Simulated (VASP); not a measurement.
# LaCu3Ni2 (P6/mmm) in VASP: single point with PBEsol

Aim: the single point of LaCu3Ni2 with PBEsol.

All numbers are computed with VASP 6.6.1; they aren't measurements. Logs are shortened: lines on timing, memory, paths and dates and some standing lists are left out, and cuts for length are marked.

## (1) The cell of the first run

It takes space group P6/mmm (No. 191, hexagonal). Conventional cell: a = 5.027 Å, b = 5.027 Å, c = 4.061 Å, α = 90.00°, β = 90.00°, γ = 120.00°. Cu (site symmetry mmm) has 4 Ni at 2.50 Å and 4 Cu at 2.51 Å and 4 La at 3.23 Å within 3.3 Å. Within 3.8 Å of La (site symmetry 6/mmm) lie 6 Ni at 2.90 Å and 12 Cu at 3.23 Å. Within 3.3 Å of Ni (site symmetry -6m2) lie 6 Cu at 2.50 Å and 3 Ni at 2.90 Å and 3 La at 2.90 Å.

## (2) Single point, PBEsol, collinear spin, ferromagnetic start

The input, INCAR:

```
ALGO = Normal
EDIFF = 1E-7
ENCUT = 520
GGA = PS
ISIF = 2
ISMEAR = 0
ISPIN = 2
LASPH = True
LCHARG = False
LMAXMIX = 6
LORBIT = 11
LREAL = False
LWAVE = False
MAGMOM = 0 0 0 0 0.8 0.8
NBANDS = 45
NELM = 150
PREC = Accurate
SIGMA = 0.1
```

The input, KPOINTS:

```
k-points
0
Gamma
  6 6 4
```

The input, POSCAR:

```
LaCu3Ni2
1.0
    5.0268426000      0.0000000000      0.0000000000
   -2.5134213000      4.3533733900      0.0000000000
    0.0000000000      0.0000000000      4.0609492600
Cu La Ni
3 1 2
Direct
    0.5000000000      0.0000000000      0.5000000000
    0.0000000000      0.5000000000      0.5000000000
    0.5000000000      0.5000000000      0.5000000000
    0.0000000000      0.0000000000      0.0000000000
    0.3333333333      0.6666666667      0.0000000000
    0.6666666667      0.3333333333      0.0000000000
```

Potentials or basis: VASP PAW PBE potentials, release 64 (Cu, La, Ni).

The run is started by

```bash
cat potpaw_PBE.64/Cu/POTCAR potpaw_PBE.64/La/POTCAR potpaw_PBE.64/Ni/POTCAR > POTCAR
mpirun -np 1 vasp_std > vasp.out
```

OUTCAR:

```text
EDIFF = 1E-7
   ENCUT = 520
   GGA = PS
   ISIF = 2
   ISMEAR = 0
   ISPIN = 2
   LASPH = True
   LORBIT = 11
   LREAL = False
   NELM = 150
   PREC = Accurate

 ion  position               nearest neighbor table
   1  0.500  0.000  0.500-   5 2.50   6 2.50   5 2.50   6 2.50   2 2.51   3 2.51   3 2.51   2 2.51
                             4 3.23   4 3.23   4 3.23   4 3.23
   2  0.000  0.500  0.500-   5 2.50   6 2.50   5 2.50   6 2.50   1 2.51   1 2.51   3 2.51   3 2.51
                             4 3.23   4 3.23   4 3.23   4 3.23
   3  0.500  0.500  0.500-   5 2.50   6 2.50   5 2.50   6 2.50   1 2.51   1 2.51   2 2.51   2 2.51
                             4 3.23   4 3.23   4 3.23   4 3.23
   4  0.000  0.000  0.000-   5 2.90   6 2.90   6 2.90   5 2.90   6 2.90   5 2.90   2 3.23   3 3.23
                             2 3.23   2 3.23   2 3.23   3 3.23   3 3.23   3 3.23   1 3.23   1 3.23
   5  0.333  0.667  0.000-   1 2.50   1 2.50   2 2.50   2 2.50   3 2.50   3 2.50   6 2.90   4 2.90
                             4 2.90   6 2.90   4 2.90   6 2.90
   6  0.667  0.333  0.000-   1 2.50   1 2.50   2 2.50   2 2.50   3 2.50   3 2.50   5 2.90   4 2.90
                             4 2.90   5 2.90   4 2.90   5 2.90

  LATTYP: Found a hexagonal cell.
 ALAT       =     5.0268426000
 C/A-ratio  =     0.8078528777

  Lattice vectors:

 A1 = (   5.0268426000,   0.0000000000,   0.0000000000)
 A2 = (  -2.5134213000,   4.3533733900,   0.0000000000)
 A3 = (   0.0000000000,   0.0000000000,   4.0609492600)

Analysis of symmetry for initial positions (statically):
=====================================================================
 Subroutine PRICEL returns:
 Original cell was already a primitive cell.

 Routine SETGRP: Setting up the symmetry group for a
 hexagonal supercell.

 Subroutine GETGRP returns: Found 24 space group operations
 (whereof 24 operations were pure point group operations)
 out of a pool of 24 trial point group operations.

The static configuration has the point symmetry D_6h.

Analysis of symmetry for dynamics (positions and initial velocities):
=====================================================================
 Subroutine PRICEL returns:
 Original cell was already a primitive cell.

 Routine SETGRP: Setting up the symmetry group for a
 hexagonal supercell.

 Subroutine GETGRP returns: Found 24 space group operations
 (whereof 24 operations were pure point group operations)
 out of a pool of 24 trial point group operations.

The dynamic configuration has the point symmetry D_6h.

Analysis of structural, dynamic, and magnetic symmetry:
=====================================================================
 Subroutine PRICEL returns:
 Original cell was already a primitive cell.

 Routine SETGRP: Setting up the symmetry group for a
 hexagonal supercell.

 Subroutine GETGRP returns: Found 24 space group operations
 (whereof 24 operations were pure point group operations)
 out of a pool of 24 trial point group operations.

The overall configuration has the point symmetry D_6h.

 Subroutine INISYM returns: Found 24 space group operations
 (whereof 24 operations are pure point group operations),
 and found     1 'primitive' translations

----------------------------------------------------------------------------------------

                                     Primitive cell

  volume of cell :      88.8687

  direct lattice vectors                    reciprocal lattice vectors
     5.026842600  0.000000000  0.000000000     0.198932029  0.114853461  0.000000000
    -2.513421300  4.353373390  0.000000000     0.000000000  0.229706922  0.000000000
     0.000000000  0.000000000  4.060949260     0.000000000  0.000000000  0.246247844

  length of vectors
     5.026842600  5.026842598  4.060949260     0.229706922  0.229706922  0.246247844

  position of ions in fractional coordinates (direct lattice)
     0.500000000  0.000000000  0.500000000
     0.000000000  0.500000000  0.500000000
[... 61 lines left out ...]
  0.333333  0.166667  0.500000     12.000000
  0.333333  0.333333  0.500000      2.000000
   k-points           NKPTS =     21   k-points in BZ     NKDIM =     21   number of bands    NBANDS=     45
   number of dos      NEDOS =    301   number of ions     NIONS =      6
   total plane-waves  NPLWV =  48000
   dimension x,y,z NGX =    40 NGY =   40 NGZ =   30
   dimension x,y,z NGXF=    80 NGYF=   80 NGZF=   60
   ions per type =               3   1   2
   NGX,Y,Z   is equivalent  to a cutoff of  13.23, 13.23, 12.28 a.u.
   NGXF,Y,Z  is equivalent  to a cutoff of  26.46, 26.46, 24.56 a.u.
 SYSTEM =  unknown system
   PREC   = accura    normal or accurate (medium, high low for compatibility)
   ISTART =      0    job   : 0-new  1-cont  2-samecut
   ICHARG =      2    charge: 1-file 2-atom 10-const
   ISPIN  =      2    spin polarized calculation?
   LNONCOLLINEAR =      F non collinear calculations
   LSORBIT =      F    spin-orbit coupling
   LASPH  =      T    aspherical Exc in radial PAW
   ENCUT  =  520.0 eV  38.22 Ry    6.18 a.u.   9.35  9.35  7.55*2*pi/ulx,y,z
   NELM   =    150;   NELMIN=  2; NELMDL= -5     # of ELM steps
   EDIFF  = 0.1E-06   stopping-criterion for ELM
   LREAL  =      F    real-space projection
   EDIFFG = 0.1E-05   stopping-criterion for IOM
   NSW    =      0    number of steps for IOM
   IBRION =     -1    ionic relax: 0-MD 1-quasi-New 2-CG
   NFREE  =      0    steps in history (QN), initial steepest desc. (CG)
   ISIF   =      2    stress and relaxation
   ISYM   =      2    0-nonsym 1-usesym 2-fastsym
   POTIM  = 0.5000    time-step for ionic-motion
   TEBEG  =    0.0;   TEEND  =   0.0 temperature during run
   PSTRESS=    0.0 pullay stress
   NELECT =      64.0000    total number of electrons
   NUPDOWN=      -1.0000    fix difference up-down
   EMIN   =  10.00;   EMAX   =-10.00  energy-range for DOS
   EFERMI =   0.00;   METHOD = LEGACY
   ISMEAR =     0;   SIGMA  =   0.10  broadening in eV -4-tet -1-fermi 0-gaus
   EFERMI_NEDOS =   21; number of points for ismear=-14 and -15
   IALGO  =     38    algorithm
   IMIX   =      4    mixing-type and parameters
     AMIX     =   0.40;   BMIX     =  1.00
     AMIX_MAG =   1.60;   BMIX_MAG =  1.00
  volume/ion in A,a.u.               =      14.81        99.95
  Fermi-wavevector in a.u.,A,eV,Ry     =   1.467411  2.773006 29.297375  2.153296
  Thomas-Fermi vector in A             =   2.583032
   LORBIT       =     11    0 simple, 1 ext, 2 COOP (PROOUT), +10 PAW based schemes
   GGA     = PS    functional components
   LHFCALC =     F    Hartree Fock is set to
   AEXX    =    0.0000 exact exchange contribution
   IVDW    =     0    specifies the selected vdW correction
   LEPSILON=     F    determine dielectric tensor
   LRPA    =     F    only Hartree local field effects (RPA)
 spin polarized calculation
 Gauss-broadening in eV      SIGMA  =   0.10
  energy-cutoff  :      520.00
  volume of cell :       88.87
 maximum number of plane-waves:      2415
 NGX is ok and might be reduce to    40
   NGX = 19   NGY = 19   NGZ = 15

 number of electron      64.0000036 magnetization       0.0000175

 number of electron      64.0000036 magnetization      -0.0000079

 Free energy of the ion-electron system (eV)
  ---------------------------------------------------
  ext. energy  EPLUGINS =         0.00000000
  ---------------------------------------------------
  free energy    TOTEN  =       -31.88126394 eV

  energy without entropy =      -31.86851871  energy(sigma->0) =      -31.87489132

 E-fermi :   8.4053     XC(G=0): -12.1254

 val. band max:        8.3983117705   @ k =   0.0000   0.0000   0.2500
 cond. band min:       8.4059037359   @ k =   0.3333   0.1667   0.5000
 fundamental gap:      0.0075919654
 Fermi energy:         8.4052565990

 spin component 1

 k-point     1 :       0.0000    0.0000    0.0000
  band No.  band energies     occupation
      1     -23.5673      1.00000
      2      -7.4629      1.00000
      3      -7.4629      1.00000
      4      -7.2260      1.00000
      5       0.5677      1.00000
      6       3.8826      1.00000
[... 976 lines left out ...]
     43      12.3234      0.00000
     44      12.3235      0.00000
 Fermi energy:         8.4052565990

 spin component 2

 k-point     1 :       0.0000    0.0000    0.0000
  band No.  band energies     occupation
      1     -23.5673      1.00000
      2      -7.4629      1.00000
      3      -7.4629      1.00000
      4      -7.2260      1.00000
      5       0.5677      1.00000
      6       3.8826      1.00000
[... 976 lines left out ...]
     43      12.3234      0.00000
     44      12.3235      0.00000
 [bands above 44 left out]

------------------------ aborting loop because EDIFF is reached ----------------------------------------

  FORCE on cell =-STRESS in cart. coord.  units (eV):
  Direction    XX          YY          ZZ          XY          YZ          ZX
  --------------------------------------------------------------------------------------
  -------------------------------------------------------------------------------------
  Total       -2.1893623     -2.1893623     -1.6123510      0.0000000     -0.0000000      0.0000000
  in kB      -39.4711199    -39.4711199    -29.0684184      0.0000000     -0.0000000      0.0000000
  external PRESSURE =     -36.0035527 kB  Pullay stress =       0.0000000 kB

 VOLUME and BASIS-vectors are now :
 -----------------------------------------------------------------------------
  energy-cutoff  :      520.00
  volume of cell :       88.87
      direct lattice vectors                 reciprocal lattice vectors
     5.026842600  0.000000000  0.000000000     0.198932029  0.114853461  0.000000000
    -2.513421300  4.353373390  0.000000000     0.000000000  0.229706922  0.000000000
     0.000000000  0.000000000  4.060949260     0.000000000  0.000000000  0.246247844

 POSITION                                       TOTAL-FORCE (eV/Angst)
 -----------------------------------------------------------------------------------
      2.51342      0.00000      2.03047        -0.000000      0.000000      0.000000
     -1.25671      2.17669      2.03047        -0.000000      0.000000      0.000000
      1.25671      2.17669      2.03047        -0.000000      0.000000      0.000000
      0.00000      0.00000      0.00000        -0.000000      0.000000      0.000000
     -0.00000      2.90225      0.00000         0.000000     -0.000000      0.000000
      2.51342      1.45112      0.00000        -0.000000      0.000000      0.000000
 -----------------------------------------------------------------------------------
    total drift:                               -0.000000     -0.000000     -0.000000

  FREE ENERGIE OF THE ION-ELECTRON SYSTEM (eV)
  ---------------------------------------------------
  free  energy   TOTEN  =       -31.8812639368 eV

  energy  without entropy=      -31.8685187060  energy(sigma->0) =      -31.87489132

 total charge

# of ion       s       p       d       f       tot
--------------------------------------------------
    1        0.499   0.401   9.125   0.000  10.025
    2        0.499   0.401   9.125   0.000  10.025
    3        0.499   0.401   9.125   0.000  10.025
    4        2.077   5.592   0.793   0.181   8.643
    5        0.505   0.375   8.409   0.000   9.289
    6        0.505   0.375   8.409   0.000   9.289
--------------------------------------------------
tot          4.582   7.545  44.988   0.181  57.296

 magnetization (x)

# of ion       s       p       d       f       tot
--------------------------------------------------
    1       -0.000   0.000  -0.000   0.000  -0.000
    2       -0.000   0.000  -0.000   0.000  -0.000
    3       -0.000   0.000  -0.000   0.000  -0.000
    4        0.000  -0.000   0.000   0.000   0.000
    5        0.000   0.000  -0.000   0.000  -0.000
    6        0.000   0.000  -0.000   0.000  -0.000
--------------------------------------------------
tot          0.000   0.000  -0.000   0.000  -0.000
```

Wall time 2.6 min (1 thread of Intel Xeon 6975P-C (Granite Rapids), shared host); peak memory 0.35 GiB.

What came out:

```
Free energy                                           : -31.8813 eV
Pressure                                              : -3.6 GPa
Band gap on the k mesh                                : zero (filled and empty bands overlap)
Net moment                                            : 0.00 μB per cell
Valence electrons inside the program's atomic spheres : Cu 10.03; La 8.64; Ni 9.29
```

Stress tensor (GPa, compression positive):
```
-3.95  0.00  0.00
 0.00 -3.95  0.00
 0.00  0.00 -2.91
```

Caveat: the k points lie up to 0.39 Å⁻¹ apart; the PAW data sets were made with another functional, which shifts forces and pressure a little; spin-orbit coupling is left out, which moves the levels of the heavy elements.
